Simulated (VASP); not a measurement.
# RuSi: molecular dynamics with a thermostat

RuSi, P2_13 (no. 198), 16 atoms in the cell. PBE, molecular dynamics; PAW potentials Ru, Si (PBE set).

Ensemble: Nose-Hoover chain; Temperature set (K): 600.

## Input

INCAR:
```
SYSTEM = SiRu
  ALGO = Normal
  EDIFF = 1E-6
  ENCUT = 250
  GGA = PE
  IBRION = 0
  ISIF = 2
  ISMEAR = 0
  ISYM = 0
  KPAR = 2
  LASPH = .TRUE.
  LCHARG = .FALSE.
  LREAL = Auto
  LWAVE = .FALSE.
  MDALGO = 4
  NELM = 60
  NELMIN = 4
  NHC_NCHAINS = 3
  NHC_PERIOD = 30
  NSW = 60
  POTIM = 2.0
  PREC = Normal
  RANDOM_SEED = 419658 0 0
  SIGMA = 0.05
  TEBEG = 600
```

KPOINTS:
```
k-points
0
Monkhorst-Pack
  2 2 1
```

POSCAR:
```
SiRu
1.0
    4.7085953800      0.0000000000      0.0000000000
    0.0000000000      4.7085953800      0.0000000000
    0.0000000000      0.0000000000      9.4171907600
Ru Si
8 8
Direct
    0.1294055100      0.1294055100      0.0647027550
    0.1294055100      0.1294055100      0.5647027550
    0.3705944900      0.8705944900      0.3147027550
    0.3705944900      0.8705944900      0.8147027550
    0.6294055100      0.3705944900      0.4352972450
    0.6294055100      0.3705944900      0.9352972450
    0.8705944900      0.6294055100      0.1852972450
    0.8705944900      0.6294055100      0.6852972450
    0.8375777300      0.8375777300      0.4187888650
    0.8375777300      0.8375777300      0.9187888650
    0.6624222700      0.1624222700      0.1687888650
    0.6624222700      0.1624222700      0.6687888650
    0.3375777300      0.6624222700      0.0812111350
    0.3375777300      0.6624222700      0.5812111350
    0.1624222700      0.3375777300      0.3312111350
    0.1624222700      0.3375777300      0.8312111350
```

Commands:
```
cat potpaw_PBE.64/Ru/POTCAR potpaw_PBE.64/Si/POTCAR > POTCAR
mpirun -np 2 vasp_std > vasp.out
```

## Result

- Mean temperature (K): 387
- Standard error of the mean temperature (K): 55
- Relative fluctuation of the kinetic energy: 0.370
- Canonical value of that fluctuation: 0.211
- Spread of the conserved energy (meV/atom): 0.79
- Rise of the mean potential energy above the start (meV/atom): 41.9
- Electronic steps per ionic step after the first: 4.1

Course of the run:

| Time (fs) | Temperature (K) | Potential energy less the first (meV/atom) | Conserved energy less the first (meV/atom) |
|---|---|---|---|
| 2 | 601 | 0.0 | 0.00 |
| 12 | 411 | 23.2 | 0.16 |
| 20 | 189 | 50.7 | 0.31 |
| 30 | 154 | 55.7 | 0.33 |
| 38 | 265 | 44.1 | 0.48 |
| 48 | 387 | 34.0 | 0.73 |
| 56 | 454 | 30.9 | 0.79 |
| 66 | 470 | 34.9 | 0.67 |
| 74 | 380 | 49.5 | 0.54 |
| 84 | 244 | 68.9 | 0.49 |
| 92 | 289 | 65.3 | 0.53 |
| 102 | 520 | 41.0 | 0.62 |
| 110 | 631 | 31.3 | 0.58 |
| 120 | 516 | 49.2 | 0.52 |

REPORT:
```
MDALGO =   4
           NHC_NCHAINS =   3
            NHC_PERIOD =    30
            NHC_NRESPA =    1
                NHC_NS =  1
               SCALING =       0
                 CNEXP =     9.000   14.000
           RANDOM_SEED =            419658                0                0

   original number of atomic DOF:         45
   number of independent constraints:      0
   number of active DOF:                  45

========================================
         MD step No.       1
========================================

  Atomic velocities initialized by STEP_tb

  >Nose-Hoover_chains
                       xs       vs(fs^-1)
   nhc_s>   0.14203257E-06   0.28403551E-06
   nhc_s>  -0.13889371E-03  -0.27779707E-03
   nhc_s>  -0.13888889E-03  -0.27773919E-03

  >Energies
                    E_tot             E_pot             E_kin               EPS                ES
   e_b>   -0.12602454E+03   -0.12718908E+03    0.11645364E+01    0.14361650E-04   -0.14032093E-04

  >Temperature
               T_sim     T_inst
   tmprt>    600.000    600.613

           RANDOM_SEED =            419658               96                0

[... steps left out ...]

========================================
         MD step No.      60
========================================

  >Nose-Hoover_chains
                       xs       vs(fs^-1)
   nhc_s>  -0.42501952E+00  -0.25699626E-02
   nhc_s>   0.21380922E+01   0.14672105E-01
   nhc_s>   0.10187329E+01   0.41210132E-01

  >Energies
                    E_tot             E_pot             E_kin               EPS                ES
   e_b>   -0.12602141E+03   -0.12640254E+03    0.10010418E+01    0.20575026E+00   -0.82566895E+00

  >Temperature
               T_sim     T_inst
   tmprt>    600.000    516.291

           RANDOM_SEED =            419658               96                0
```

OSZICAR:
```
N       E                     dE             d eps       ncg     rms          rms(c)
DAV:   1     0.278412118524E+03    0.27841E+03   -0.26543E+04   228   0.843E+02
DAV:   2    -0.104970061574E+03   -0.38338E+03   -0.36011E+03   246   0.223E+02
DAV:   3    -0.132637782032E+03   -0.27668E+02   -0.26587E+02   312   0.537E+01
DAV:   4    -0.133274426639E+03   -0.63664E+00   -0.63467E+00   288   0.888E+00
DAV:   5    -0.133291414776E+03   -0.16988E-01   -0.16982E-01   296   0.145E+00    0.449E+01
DAV:   6    -0.128366736131E+03    0.49247E+01   -0.37136E+01   270   0.252E+01    0.114E+01
DAV:   7    -0.127508990642E+03    0.85775E+00   -0.59079E+00   246   0.105E+01    0.109E+01
DAV:   8    -0.127193058804E+03    0.31593E+00   -0.10864E+00   264   0.513E+00    0.992E-01
DAV:   9    -0.127191856638E+03    0.12022E-02   -0.75182E-02   304   0.990E-01    0.760E-01
DAV:  10    -0.127190924694E+03    0.93194E-03   -0.13758E-02   296   0.757E-01    0.542E-01
DAV:  11    -0.127189774409E+03    0.11503E-02   -0.93546E-03   296   0.586E-01    0.196E-01
DAV:  12    -0.127189131203E+03    0.64321E-03   -0.18769E-03   272   0.217E-01    0.578E-02
[... left out ...]
     58 T=   592. E= -.12601601E+03 F= -.12657230E+03 E0= -.12657225E+03  EK= 0.11538E+01 SP= -.81E+00 SK= 0.22E+00
     59 T=   558. E= -.12601620E+03 F= -.12649394E+03 E0= -.12649389E+03  EK= 0.10869E+01 SP= -.82E+00 SK= 0.21E+00
[... last step whole ...]
       N       E                     dE             d eps       ncg     rms          rms(c)
DAV:   1    -0.126402526852E+03    0.91414E-01   -0.86270E-04   455   0.114E+00    0.194E-02
DAV:   2    -0.126402540828E+03   -0.13976E-04   -0.41315E-04   255   0.860E-02    0.192E-02
DAV:   3    -0.126402538210E+03    0.26174E-05   -0.29807E-05   280   0.359E-02    0.119E-02
DAV:   4    -0.126402537733E+03    0.47709E-06   -0.16794E-06   176   0.890E-03
     60 T=   516. E= -.12601625E+03 F= -.12640254E+03 E0= -.12640247E+03  EK= 0.10062E+01 SP= -.83E+00 SK= 0.21E+00
```

Limits: 120 fs of 16 atoms are too short for converged averages; the cell is only 4.7 Å across, so each atom moves in step with near copies of itself.

VASP 6.6.1 took 205 s on 2 cores (AMD EPYC 7R13 (Zen 3)), a shared host.
